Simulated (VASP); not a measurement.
# CdIn (P-6m2) in VASP: a series of runs

Runs on CdIn. Level: r2SCAN. Tasks: single point.

Everything below comes from runs of VASP 6.6.1. Logs are shortened: lines on timing, memory, paths and dates and some standing lists are left out, and cuts for length are marked.

## (1) The cell of the first run

Symmetry: P-6m2, No. 187, hexagonal system. The conventional cell has a = 3.074 Å, b = 3.074 Å, c = 5.646 Å, α = 90.00°, β = 90.00°, γ = 120.00°. Cd (site symmetry -6m2) has 6 Cd at 3.07 Å and 6 In at 3.33 Å within 4.0 Å. In (site symmetry -6m2) has 6 In at 3.07 Å and 6 Cd at 3.33 Å within 4.0 Å.

## (2) Single point, r2SCAN (23.11 Å³/atom)

File POSCAR:

```
CdIn
1.0
    3.0743762139      0.0000000000      0.0000000000
   -1.5371881070      2.6624879020      0.0000000000
    0.0000000000      0.0000000000      5.6463554679
Cd In
1 1
Direct
    0.0000000000      0.0000000000      0.5000000000
    0.6666666667      0.3333333333      0.0000000000
```

File INCAR.step1:

```
PREC     = Accurate       # precision mode
ENCUT    = 520            # plane-wave cutoff, eV
ISMEAR   = 0              # smearing method
SIGMA    = 0.1            # smearing width, eV
LREAL    = F              # projectors in reciprocal space
LASPH    = T              # aspherical terms in the spheres
NELM     = 60             # most SCF steps
NBANDS   = 20             # bands
GGA      = PE             # functional
ALGO     = Normal         # electronic algorithm
EDIFF    = 1E-4           # SCF threshold, eV
LWAVE    = T              # write WAVECAR
LCHARG   = F              # write CHGCAR
```

File INCAR.step2:

```
PREC     = Accurate       # precision mode
ENCUT    = 520            # plane-wave cutoff, eV
EDIFF    = 1E-6           # SCF threshold, eV
ISMEAR   = 0              # smearing method
SIGMA    = 0.1            # smearing width, eV
LREAL    = F              # projectors in reciprocal space
LASPH    = T              # aspherical terms in the spheres
NELM     = 60             # most SCF steps
ALGO     = Normal         # electronic algorithm
ISIF     = 2              # what is computed and relaxed
LWAVE    = F              # write WAVECAR
LCHARG   = F              # write CHGCAR
METAGGA  = R2SCAN         # meta-GGA
LMIXTAU  = T            
NBANDS   = 20             # bands
ISTART   = 1
```

File KPOINTS:

```
regular mesh
0
Gamma
  15 15 8
```

Potentials or basis: VASP PAW PBE potentials, release 64 (Cd, In_d).

Command:

```
cat potpaw_PBE.64/Cd/POTCAR potpaw_PBE.64/In_d/POTCAR > POTCAR
cp INCAR.step1 INCAR
mpirun -np 1 vasp_std > vasp.out
cp INCAR.step2 INCAR
mpirun -np 1 vasp_std > vasp.out
```

OUTCAR:

```text
PREC = Accurate
   ENCUT = 520
   EDIFF = 1E-6
   ISMEAR = 0
   LREAL = F
   LASPH = T
   NELM = 60
   ISIF = 2
   METAGGA = R2SCAN
   ISTART = 1

 ion  position               nearest neighbor table
   1  0.000  0.000  0.500-   2 3.33   2 3.33   2 3.33   2 3.33   2 3.33   2 3.33
   2  0.667  0.333  0.000-   1 3.33   1 3.33   1 3.33   1 3.33   1 3.33   1 3.33

  LATTYP: Found a hexagonal cell.
 ALAT       =     3.0743762139
 C/A-ratio  =     1.8365857251

  Lattice vectors:

 A1 = (   3.0743762139,   0.0000000000,   0.0000000000)
 A2 = (  -1.5371881070,   2.6624879020,   0.0000000000)
 A3 = (   0.0000000000,   0.0000000000,   5.6463554679)

Analysis of symmetry for initial positions (statically):
=====================================================================
 Subroutine PRICEL returns:
 Original cell was already a primitive cell.

 Routine SETGRP: Setting up the symmetry group for a
 hexagonal supercell.

 Subroutine GETGRP returns: Found 12 space group operations
 (whereof 12 operations were pure point group operations)
 out of a pool of 24 trial point group operations.

The static configuration has the point symmetry D_3h.

Analysis of symmetry for dynamics (positions and initial velocities):
=====================================================================
 Subroutine PRICEL returns:
 Original cell was already a primitive cell.

 Routine SETGRP: Setting up the symmetry group for a
 hexagonal supercell.

 Subroutine GETGRP returns: Found 12 space group operations
 (whereof 12 operations were pure point group operations)
 out of a pool of 24 trial point group operations.

The dynamic configuration has the point symmetry D_3h.

 Subroutine INISYM returns: Found 12 space group operations
 (whereof 12 operations are pure point group operations),
 and found     1 'primitive' translations

----------------------------------------------------------------------------------------

                                     Primitive cell

  volume of cell :      46.2182

  direct lattice vectors                    reciprocal lattice vectors
     3.074376214  0.000000000  0.000000000     0.325269235  0.187794281  0.000000000
    -1.537188107  2.662487902  0.000000000     0.000000000  0.375588561  0.000000000
     0.000000000  0.000000000  5.646355468     0.000000000  0.000000000  0.177105392

  length of vectors
     3.074376214  3.074376214  5.646355468     0.375588561  0.375588561  0.177105392

  position of ions in fractional coordinates (direct lattice)
     0.000000000  0.000000000  0.500000000
     0.666666667  0.333333333  0.000000000

  ion indices of the primitive-cell ions
   primitive index   ion index
                 1           1
                 2           2

----------------------------------------------------------------------------------------

 KPOINTS: regular mesh

Automatic generation of k-mesh.
 Grid dimensions read from file:
 generate k-points for:   15   15    8

 Generating k-lattice:

  Cartesian coordinates                     Fractional coordinates (reciprocal lattice)
     0.021684616  0.012519619  0.000000000     0.066666667  0.000000000  0.000000000
     0.000000000  0.025039237  0.000000000     0.000000000  0.066666667  0.000000000
     0.000000000  0.000000000  0.022138174     0.000000000  0.000000000  0.125000000

  Length of vectors
     0.025039237  0.025039237  0.022138174

  Shift w.r.t. Gamma in fractional coordinates (k-lattice)
     0.000000000  0.000000000  0.000000000

 Subroutine IBZKPT returns following result:
 ===========================================

 Found    135 irreducible k-points:

 Following reciprocal coordinates:
            Coordinates               Weight
  0.000000  0.000000  0.000000      1.000000
  0.066667  0.000000  0.000000      6.000000
  0.133333  0.000000  0.000000      6.000000
  0.200000  0.000000  0.000000      6.000000
  0.266667  0.000000  0.000000      6.000000
  0.333333  0.000000  0.000000      6.000000
[... 16 lines left out ...]
  0.333333  0.200000  0.000000     12.000000
  0.400000  0.200000  0.000000      6.000000
 [... further k-points ...]
   k-points           NKPTS =    135   k-points in BZ     NKDIM =    135   number of bands    NBANDS=     20
   number of dos      NEDOS =    301   number of ions     NIONS =      2
   total plane-waves  NPLWV =  24192
   dimension x,y,z NGX =    24 NGY =   24 NGZ =   42
   dimension x,y,z NGXF=    48 NGYF=   48 NGZF=   84
   ions per type =               1   1
   NGX,Y,Z   is equivalent  to a cutoff of  12.98, 12.98, 12.37 a.u.
   NGXF,Y,Z  is equivalent  to a cutoff of  25.96, 25.96, 24.73 a.u.
 SYSTEM =  unknown system
   PREC   = accura    normal or accurate (medium, high low for compatibility)
   ISTART =      1    job   : 0-new  1-cont  2-samecut
   ICHARG =      0    charge: 1-file 2-atom 10-const
   ISPIN  =      1    spin polarized calculation?
   LNONCOLLINEAR =      F non collinear calculations
[... 38 lines left out ...]
  volume of cell :       46.22
 maximum number of plane-waves:      1258
 NGX is ok and might be reduce to    24
   NGX = 11   NGY = 11   NGZ = 21

 number of electron      25.0000011 magnetization

 Free energy of the ion-electron system (eV)
  ---------------------------------------------------
  ext. energy  EPLUGINS =         0.00000000
  ---------------------------------------------------
  free energy    TOTEN  =       -42.53433877 eV

  energy without entropy =      -42.53190052  energy(sigma->0) =      -42.53311965

 E-fermi :   5.8388     XC(G=0): -11.5806

 val. band max:        5.8356131341   @ k =   0.4000   0.2000   0.5000
 cond. band min:       5.8481039043   @ k =   0.2667   0.2667   0.1250
 fundamental gap:      0.0124907702
 Fermi energy:         5.8388301524

 k-point     1 :       0.0000    0.0000    0.0000
  band No.  band energies     occupation
      1      -9.8279      2.00000
      2      -9.6567      2.00000
      3      -9.6567      2.00000
      4      -9.3144      2.00000
      5      -9.3144      2.00000
      6      -4.4491      2.00000
[... 12 lines left out ...]
     19      20.5961      0.00000
     20      20.5961      0.00000

 k-point     2 :       0.0667    0.0000    0.0000
  band No.  band energies     occupation
      1      -9.8101      2.00000
      2      -9.6635      2.00000
      3      -9.6334      2.00000
      4      -9.3318      2.00000
      5      -9.3179      2.00000
      6      -4.3761      2.00000
[... 12 lines left out ...]
     19      20.9596      0.00000
     20      21.2817      0.00000

 k-point     3 :       0.1333    0.0000    0.0000
  band No.  band energies     occupation
      1      -9.7782      2.00000
      2      -9.6654      2.00000
      3      -9.5671      2.00000
      4      -9.3802      2.00000
      5      -9.3279      2.00000
      6      -4.2083      2.00000
[... 12 lines left out ...]
     19      19.8320      0.00000
     20      20.4158      0.00000

 k-point     4 :       0.2000    0.0000    0.0000
  band No.  band energies     occupation
      1      -9.7938      2.00000
      2      -9.6091      2.00000
      3      -9.4678      2.00000
      4      -9.4499      2.00000
      5      -9.3425      2.00000
      6      -4.0737      2.00000
[... 12 lines left out ...]
     19      18.0506      0.00000
     20      20.3965      0.00000

 k-point     5 :       0.2667    0.0000    0.0000
  band No.  band energies     occupation
      1      -9.8433      2.00000
      2      -9.5275      2.00000
      3      -9.5175      2.00000
      4      -9.3593      2.00000
      5      -9.3514      2.00000
      6      -4.1179      2.00000
[... 12 lines left out ...]
     19      18.3328      0.00000
     20      19.2863      0.00000
[... 353 lines left out ...]
      6      -3.9316      2.00000
[... 12 lines left out ...]
     19      15.6459      0.00000
     20      19.6805      0.00000

 k-point    22 :       0.2667    0.2000    0.0000
  band No.  band energies     occupation
      1      -9.7243      2.00000
      2      -9.6152      2.00000
      3      -9.5020      2.00000
      4      -9.4462      2.00000
      5      -9.2139      2.00000
      6      -3.9501      2.00000
[... 12 lines left out ...]
     19      14.8752      0.00000
     20      20.8249      0.00000

 k-point    23 :       0.3333    0.2000    0.0000
  band No.  band energies     occupation
      1      -9.7368      2.00000
      2      -9.6349      2.00000
      3      -9.4697      2.00000
      4      -9.4049      2.00000
      5      -9.2318      2.00000
      6      -3.9794      2.00000
[... 12 lines left out ...]
     19      14.5269      0.00000
     20      21.9833      0.00000

 k-point    24 :       0.4000    0.2000    0.0000
  band No.  band energies     occupation
      1      -9.7424      2.00000
      2      -9.6414      2.00000
      3      -9.4783      2.00000
      4      -9.3441      2.00000
      5      -9.2638      2.00000
      6      -3.9914      2.00000
[... 12 lines left out ...]
     19      14.4199      0.00000
     20      21.9600      0.00000

 [... further k-points ...]

------------------------ aborting loop because EDIFF is reached ----------------------------------------

  FORCE on cell =-STRESS in cart. coord.  units (eV):
  Direction    XX          YY          ZZ          XY          YZ          ZX
  --------------------------------------------------------------------------------------
  -------------------------------------------------------------------------------------
  Total        0.9656032      0.9656032      0.9156163     -0.0000000     -0.0000000      0.0000000
  in kB       33.4731367     33.4731367     31.7403136     -0.0000000     -0.0000000      0.0000000
  external PRESSURE =      32.8955290 kB  Pullay stress =       0.0000000 kB

 VOLUME and BASIS-vectors are now :
 -----------------------------------------------------------------------------
  energy-cutoff  :      520.00
  volume of cell :       46.22
      direct lattice vectors                 reciprocal lattice vectors
     3.074376214  0.000000000  0.000000000     0.325269235  0.187794281  0.000000000
    -1.537188107  2.662487902  0.000000000     0.000000000  0.375588561  0.000000000
     0.000000000  0.000000000  5.646355468     0.000000000  0.000000000  0.177105392

 POSITION                                       TOTAL-FORCE (eV/Angst)
 -----------------------------------------------------------------------------------
      0.00000      0.00000      2.82318        -0.000000      0.000000      0.000000
      1.53719      0.88750      0.00000         0.000000     -0.000000      0.000000
 -----------------------------------------------------------------------------------
    total drift:                               -0.000000      0.000000      0.000000

  FREE ENERGIE OF THE ION-ELECTRON SYSTEM (eV)
  ---------------------------------------------------
  free  energy   TOTEN  =       -42.5343387713 eV

  energy  without entropy=      -42.5319005205  energy(sigma->0) =      -42.53311965
```

Run time: 4.7 min. Hardware: 1 thread of AMD EPYC 9R45 (Zen 5), shared host; peak memory 0.23 GiB.

Results:

| Quantity | Value |
| --- | --- |
| Free energy | -42.5343 eV |
| Pressure | 3.3 GPa |
| Band gap on the k mesh | zero (an odd number of electrons rules out a gap without spin polarisation) |

Stress tensor (GPa, compression positive):
```
3.35 0.00 0.00
0.00 3.35 0.00
0.00 0.00 3.17
```

Caveat: the cell stands under pressure; the PAW data sets were made with another functional, which shifts forces and pressure a little; spin-orbit coupling is left out, which moves the levels of the heavy elements.

## (3) Single point, r2SCAN (23.85 Å³/atom)

This run uses another cell than the first one, of 23.85 Å³/atom.

File POSCAR:

```
CdIn
1.0
    3.1012910160      0.0000000000      0.0000000000
   -1.5506455080      2.6857968044      0.0000000000
    0.0000000000      0.0000000000      5.7258646405
Cd In
1 1
Direct
    0.0000000000      0.0000000000      0.5000000000
    0.6666666667      0.3333333333      0.0000000000
```

File INCAR.step1:

```
SYSTEM = CdIn
ALGO = Normal
EDIFF = 1E-4
ENCUT = 520
GGA = PE
ISMEAR = 0
LASPH = .TRUE.
LCHARG = .FALSE.
LREAL = .FALSE.
LWAVE = .TRUE.
NBANDS = 20
NELM = 60
PREC = Accurate
SIGMA = 0.1
```

File INCAR.step2:

```
SYSTEM = CdIn
ALGO = Normal
EDIFF = 1E-7
ENCUT = 520
ISIF = 2
ISMEAR = 0
ISTART = 1
LASPH = .TRUE.
LCHARG = .TRUE.
LELF = .TRUE.
LMIXTAU = .TRUE.
LREAL = .FALSE.
LVHAR = .TRUE.
LWAVE = .FALSE.
METAGGA = R2SCAN
NBANDS = 20
NELM = 60
PREC = Accurate
SIGMA = 0.1
```

File KPOINTS:

```
k-points
0
G
  15 15 8
  0 0 0
```

Potentials or basis: VASP PAW PBE potentials, release 64 (Cd, In_d).

Command:

```
cat potpaw_PBE.64/Cd/POTCAR potpaw_PBE.64/In_d/POTCAR > POTCAR
cp INCAR.step1 INCAR
mpirun -np 1 vasp_std > vasp.out
cp INCAR.step2 INCAR
mpirun -np 1 vasp_std > vasp.out
```

Run time: 6.7 min. Hardware: 1 thread of AMD EPYC 9R45 (Zen 5), shared host; peak memory 0.23 GiB.

The run converged. Its results:

```
Free energy            : -42.5568 eV
Pressure               : 1.6 GPa
Band gap on the k mesh : zero (an odd number of electrons rules out a gap without spin polarisation)
```

Stress tensor (GPa, compression positive):
```
1.61 0.00 0.00
0.00 1.61 0.00
0.00 0.00 1.45
```

Levels at points of the mesh, in eV from the Fermi level:
```csv
k point,band 11,band 12,band 13,band 14,band 15,band 16
"(0.00, 0.00, 0.00)",-9.03,-4.36,-3.64,9.76,12.23,12.23
"(0.00, 0.00, 0.50)",-9.03,-7.52,2.54,2.82,12.56,12.56
```

Caveat: the PAW data sets were made with another functional, which shifts forces and pressure a little; spin-orbit coupling is left out, which moves the levels of the heavy elements.

## (4) Single point, r2SCAN (25.32 Å³/atom)

This run uses another cell than the first one, of 25.32 Å³/atom.

File POSCAR:

```
CdIn
1.0
    3.1569446542      0.0000000000      0.0000000000
   -1.5784723271      2.7339942689      0.0000000000
    0.0000000000      0.0000000000      5.8675618116
Cd In
1 1
Direct
    0.0000000000      0.0000000000      0.5000000000
    0.6666666667      0.3333333333      0.0000000000
```

File INCAR.step1:

```
SYSTEM = CdIn
PREC = Accurate
ENCUT = 520
ISMEAR = 0
SIGMA = 0.1
LREAL = .False.
LASPH = .True.
NELM = 100
NBANDS = 20
GGA = PE
ALGO = Normal
EDIFF = 1E-4
LWAVE = .True.
LCHARG = .False.
```

File INCAR.step2:

```
SYSTEM = CdIn
PREC = Accurate
ENCUT = 520
EDIFF = 1E-6
ISMEAR = 0
SIGMA = 0.1
LREAL = .False.
LASPH = .True.
NELM = 100
ALGO = Normal
ISIF = 2
LWAVE = .False.
LCHARG = .False.
METAGGA = R2SCAN
LMIXTAU = .True.
NBANDS = 20
ISTART = 1
```

File KPOINTS:

```
regular mesh
0
Gamma
  15 15 8
  0 0 0
```

Command:

```
cat potpaw_PBE.64/Cd/POTCAR potpaw_PBE.64/In_d/POTCAR > POTCAR
cp INCAR.step1 INCAR
mpirun -np 1 vasp_std > vasp.out
cp INCAR.step2 INCAR
mpirun -np 1 vasp_std > vasp.out
```

It took 5.3 min on 1 thread of AMD EPYC 9R45 (Zen 5), shared host; peak memory 0.24 GiB.

The run converged. Its results:

- Free energy: -42.5606 eV
- Pressure: -1.1 GPa
- Band gap on the k mesh: zero (an odd number of electrons rules out a gap without spin polarisation)

Stress tensor (GPa, compression positive):
```
-1.12  0.00  0.00
 0.00 -1.12  0.00
 0.00  0.00 -0.99
```

Levels at points of the mesh, in eV from the Fermi level:
```tsv
k point	band 10	band 11	band 12	band 13	band 14	band 15	band 16	band 17
(0.00, 0.00, 0.00)	-8.94	-8.94	-4.35	-3.33	9.26	11.74	11.74	12.87
(0.00, 0.00, 0.50)	-8.94	-8.88	-7.14	2.34	2.68	12.03	12.03	13.06
```

Caveat: the PAW data sets were made with another functional, which shifts forces and pressure a little; spin-orbit coupling is left out, which moves the levels of the heavy elements.

## (5) Single point, r2SCAN (26.06 Å³/atom)

This run uses another cell than the first one, of 26.06 Å³/atom.

File POSCAR:

```
CdIn
1.0
    3.1772157271      0.0000000000      0.0000000000
   -1.5886078636      2.7515495329      0.0000000000
    0.0000000000      0.0000000000      5.9616550425
Cd In
1 1
Direct
    0.0000000000      0.0000000000      0.5000000000
    0.6666666667      0.3333333333      0.0000000000
```

File INCAR.step1:

```
SYSTEM = CdIn
ALGO = Normal ; EDIFF = 1E-4
ENCUT = 520 ; GGA = PE
ISMEAR = 0 ; LASPH = .True.
LCHARG = .False. ; LREAL = .False.
LWAVE = .True. ; NBANDS = 20
NELM = 100 ; PREC = Accurate
SIGMA = 0.1
```

File INCAR.step2:

```
SYSTEM = CdIn
ALGO = Normal ; EDIFF = 1E-7
ENCUT = 520 ; ISIF = 2
ISMEAR = 0 ; ISTART = 1
LASPH = .True. ; LCHARG = .True.
LELF = .True. ; LMIXTAU = .True.
LREAL = .False. ; LVHAR = .True.
LWAVE = .False. ; METAGGA = R2SCAN
NBANDS = 20 ; NELM = 100
PREC = Accurate ; SIGMA = 0.1
```

File KPOINTS:

```
k-points
0
Gamma
  15 15 8
  0 0 0
```

Command:

```
cat potpaw_PBE.64/Cd/POTCAR potpaw_PBE.64/In_d/POTCAR > POTCAR
cp INCAR.step1 INCAR
mpirun -np 1 vasp_std > vasp.out
cp INCAR.step2 INCAR
mpirun -np 1 vasp_std > vasp.out
```

Run time: 7 min. Hardware: 1 thread of AMD EPYC 9R45 (Zen 5), shared host; peak memory 0.25 GiB.

The run converged. Its results:

```yaml
Free_energy: -42.5468 eV
Pressure: -2.0 GPa
Band_gap_on_the_k_mesh: zero (an odd number of electrons rules out a gap without spin polarisation)
```

Levels at points of the mesh, in eV from the Fermi level:
```
           k point  band 10  band 11  band 12  band 13  band 14  band 15  band 16  band 17
(0.00, 0.00, 0.00)    -8.90    -8.90    -4.40    -3.20     8.86    11.60    11.60    12.52
(0.00, 0.00, 0.50)    -8.90    -8.73    -6.97     2.15     2.53    11.86    11.86    13.05
```

Caveat: the PAW data sets were made with another functional, which shifts forces and pressure a little; spin-orbit coupling is left out, which moves the levels of the heavy elements.

## (6) The runs side by side

```tsv
cell	gap on the mesh (eV)	pressure (GPa)
a = 3.074, b = 3.074, c = 5.646 Å, angles 90.0, 90.0, 120.0°, 2 atoms	none	3.3
a = 3.101, b = 3.101, c = 5.726 Å, angles 90.0, 90.0, 120.0°, 2 atoms	none	1.6
a = 3.157, b = 3.157, c = 5.868 Å, angles 90.0, 90.0, 120.0°, 2 atoms	none	-1.1
a = 3.177, b = 3.177, c = 5.962 Å, angles 90.0, 90.0, 120.0°, 2 atoms	none	-2.0
```

Alike in all rows: task single point; level r2SCAN; potentials or basis VASP PAW PBE potentials, release 64 (Cd, In_d); no spin polarisation; k mesh 15 × 15 × 8; cutoff (eV) 520; smearing gaussian 0.1 eV.

Caveats: the PAW data sets were made with another functional, which shifts forces and pressure a little; spin-orbit coupling is left out, which moves the levels of the heavy elements; the cell stands under pressure (at least some runs).

Total energies depend on the potentials used, so only differences within one code and one set of settings carry meaning.

The gap in the log of VASP goes by the Fermi energy; the results here count the filled bands.